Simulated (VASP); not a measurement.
# YTe (I4/mmm) in VASP: a series of runs, part 2 of 2

VASP 6.6.1. Earlier steps stand in the parts before.

## (4) Single point, PBEsol (strain +0.080 along x and y, +0.000 along z)

Contents of INCAR:

```
SYSTEM = YTe
PREC = Accurate ; ENCUT = 520
EDIFF = 1E-6 ; ISMEAR = 0
SIGMA = 0.15 ; LREAL = .False.
LASPH = .True. ; NELM = 80
ALGO = Fast ; ISIF = 2
LWAVE = .False. ; LCHARG = .False.
GGA = PS ; NBANDS = 16
```

Contents of KPOINTS:

```
regular mesh
0
Gamma
  14 14 14
  0 0 0
```

Contents of POSCAR:

```
YTe
1.0
    0.0000000000      3.2913000000      3.0475000000
    3.2913000000      0.0000000000      3.0475000000
    3.2913000000      3.2913000000      0.0000000000
Y Te
1 1
Direct
    0.0000000000      0.0000000000      0.0000000000
    0.5000000000      0.5000000000      0.5000000000
```

Potentials or basis: VASP PAW PBE potentials, release 64 (Y_sv, Te).

The run is started by

```console
$ cat potpaw_PBE.64/Y_sv/POTCAR potpaw_PBE.64/Te/POTCAR > POTCAR
$ mpirun -np 1 vasp_std > vasp.out
```

OUTCAR:

```text
SYSTEM = YTe
   PREC = Accurate
   ENCUT = 520
   EDIFF = 1E-6
   ISMEAR = 0
   LREAL = .False.
   LASPH = .True.
   NELM = 80
   ISIF = 2
   GGA = PS

 ion  position               nearest neighbor table
   1  0.000  0.000  0.000-   2 3.05   2 3.05   2 3.29   2 3.29   2 3.29   2 3.29
   2  0.500  0.500  0.500-   1 3.05   1 3.05   1 3.29   1 3.29   1 3.29   1 3.29

  LATTYP: Found a body centered tetragonal cell.
 ALAT       =     4.6546010978
 C/A-ratio  =     1.3094570022

  Lattice vectors:

 A1 = (   0.0000000000,  -3.2913000000,  -3.0475000000)
[... 645 lines left out ...]

  FORCE on cell =-STRESS in cart. coord.  units (eV):
  Direction    XX          YY          ZZ          XY          YZ          ZX
  --------------------------------------------------------------------------------------
  -------------------------------------------------------------------------------------
  Total       -3.7271934     -3.7271934     -1.0890058      0.0000000      0.0000000     -0.0000000
  in kB      -90.4448546    -90.4448546    -26.4260424      0.0000000      0.0000000     -0.0000000
  external PRESSURE =     -69.1052505 kB  Pullay stress =       0.0000000 kB

 VOLUME and BASIS-vectors are now :
 -----------------------------------------------------------------------------
  energy-cutoff  :      520.00
  volume of cell :       66.03
      direct lattice vectors                 reciprocal lattice vectors
     0.000000000  3.291300000  3.047500000    -0.151915656  0.151915656  0.164068909
     3.291300000  0.000000000  3.047500000     0.151915656 -0.151915656  0.164068909
     3.291300000  3.291300000  0.000000000     0.151915656  0.151915656 -0.164068909

 POSITION                                       TOTAL-FORCE (eV/Angst)
 -----------------------------------------------------------------------------------
      0.00000      0.00000      0.00000         0.000000      0.000000      0.000000
      3.29130      3.29130      3.04750        -0.000000      0.000000     -0.000000
 -----------------------------------------------------------------------------------
    total drift:                                0.000000      0.000000      0.000000

  FREE ENERGIE OF THE ION-ELECTRON SYSTEM (eV)
  ---------------------------------------------------
  free  energy   TOTEN  =       -12.7607914008 eV

  energy  without entropy=      -12.7439812946  energy(sigma->0) =      -12.75238635
```

OSZICAR:

```text
N       E                     dE             d eps       ncg     rms          rms(c)
DAV:   1     0.532534020170E+02    0.53253E+02   -0.73756E+03  7808   0.919E+02
DAV:   2    -0.101211534611E+02   -0.63375E+02   -0.60431E+02 10576   0.185E+02
DAV:   3    -0.133061896549E+02   -0.31850E+01   -0.31602E+01 11096   0.311E+01
[... 11 lines left out ...]
RMM:  15    -0.127608357122E+02    0.12627E-03   -0.15972E-04 11326   0.848E-02    0.179E-01
RMM:  16    -0.127608047691E+02    0.30943E-04   -0.60804E-05 11558   0.481E-02    0.103E-01
RMM:  17    -0.127607899291E+02    0.14840E-04   -0.82668E-05 12017   0.516E-02    0.169E-02
RMM:  18    -0.127607911574E+02   -0.12283E-05   -0.97958E-06 11398   0.189E-02    0.653E-03
RMM:  19    -0.127607914008E+02   -0.24333E-06   -0.29940E-06  8437   0.848E-03
   1 F= -.12760791E+02 E0= -.12752386E+02  d E =-.168101E-01
```

Wall time 16 min (1 thread of Oxide Virtual Turin-like, shared host); peak memory 0.42 GiB.

What came out:

```yaml
Free_energy: -12.7608 eV
Pressure: -6.9 GPa
Band_gap_on_the_k_mesh: zero (an odd number of electrons rules out a gap without spin polarisation)
```

Levels at points of the mesh, in eV from the Fermi level:
```tsv
k point	band 5	band 6	band 7	band 8	band 9	band 10	band 11	band 12	band 13	band 14
(0.00, 0.00, 0.00)	-12.77	-2.33	-2.33	-2.31	-0.34	-0.34	-0.14	0.14	0.15	0.99
(0.50, 0.00, 0.00)	-11.98	-5.83	-3.89	-3.86	1.28	1.37	1.56	1.57	3.68	3.92
(0.50, 0.50, 0.00)	-12.09	-4.68	-3.49	-3.49	-1.55	0.78	1.14	2.01	2.01	2.53
(0.50, 0.00, 0.50)	-12.18	-4.92	-3.28	-3.12	-1.56	0.67	1.18	1.94	2.16	2.39
```

Caveat: the cell differs from its parent crystal (strain +0.080 along x and y, +0.000 along z); the stress differs along the axes, from -9 to -3 GPa; the PAW data sets were made with another functional, which shifts forces and pressure a little; spin-orbit coupling is left out, which moves the levels of the heavy elements; an odd number of electrons without spin polarisation forces a metal; a magnetic or distorted state may lie lower.

## (5) The runs side by side

| cell | further INCAR settings | gap on the mesh (eV) | pressure (GPa) |
| --- | --- | --- | --- |
| a = 4.232, b = 4.232, c = 4.482 Å, angles 58.0, 58.0, 64.0°, 2 atoms | ALGO = Fast; EDIFF = 1e-07; NBANDS = 16 | none | 3.1 |
| a = 4.404, b = 4.404, c = 4.655 Å, angles 58.1, 58.1, 63.8°, 2 atoms | ALGO = Fast; EDIFF = 1e-06; NBANDS = 16 | none | -4.1 |
| a = 4.486, b = 4.486, c = 4.655 Å, angles 58.7, 58.7, 62.5°, 2 atoms | ALGO = Fast; EDIFF = 1e-06; NBANDS = 16 | none | -6.9 |

Alike in all rows: task single point; level PBEsol; potentials or basis VASP PAW PBE potentials, release 64 (Y_sv, Te); no spin polarisation; k mesh 14 × 14 × 14; cutoff (eV) 520; smearing gaussian 0.15 eV.

Caveats: the PAW data sets were made with another functional, which shifts forces and pressure a little; spin-orbit coupling is left out, which moves the levels of the heavy elements; an odd number of electrons without spin polarisation forces a metal; a magnetic or distorted state may lie lower; the stress differs along the axes, from -5 to 20 GPa (at least some runs); the stress differs along the axes, from -9 to 5 GPa (at least some runs); the stress differs along the axes, from -9 to -3 GPa (at least some runs).

Absolute energies hang on the potentials; compare differences alone.
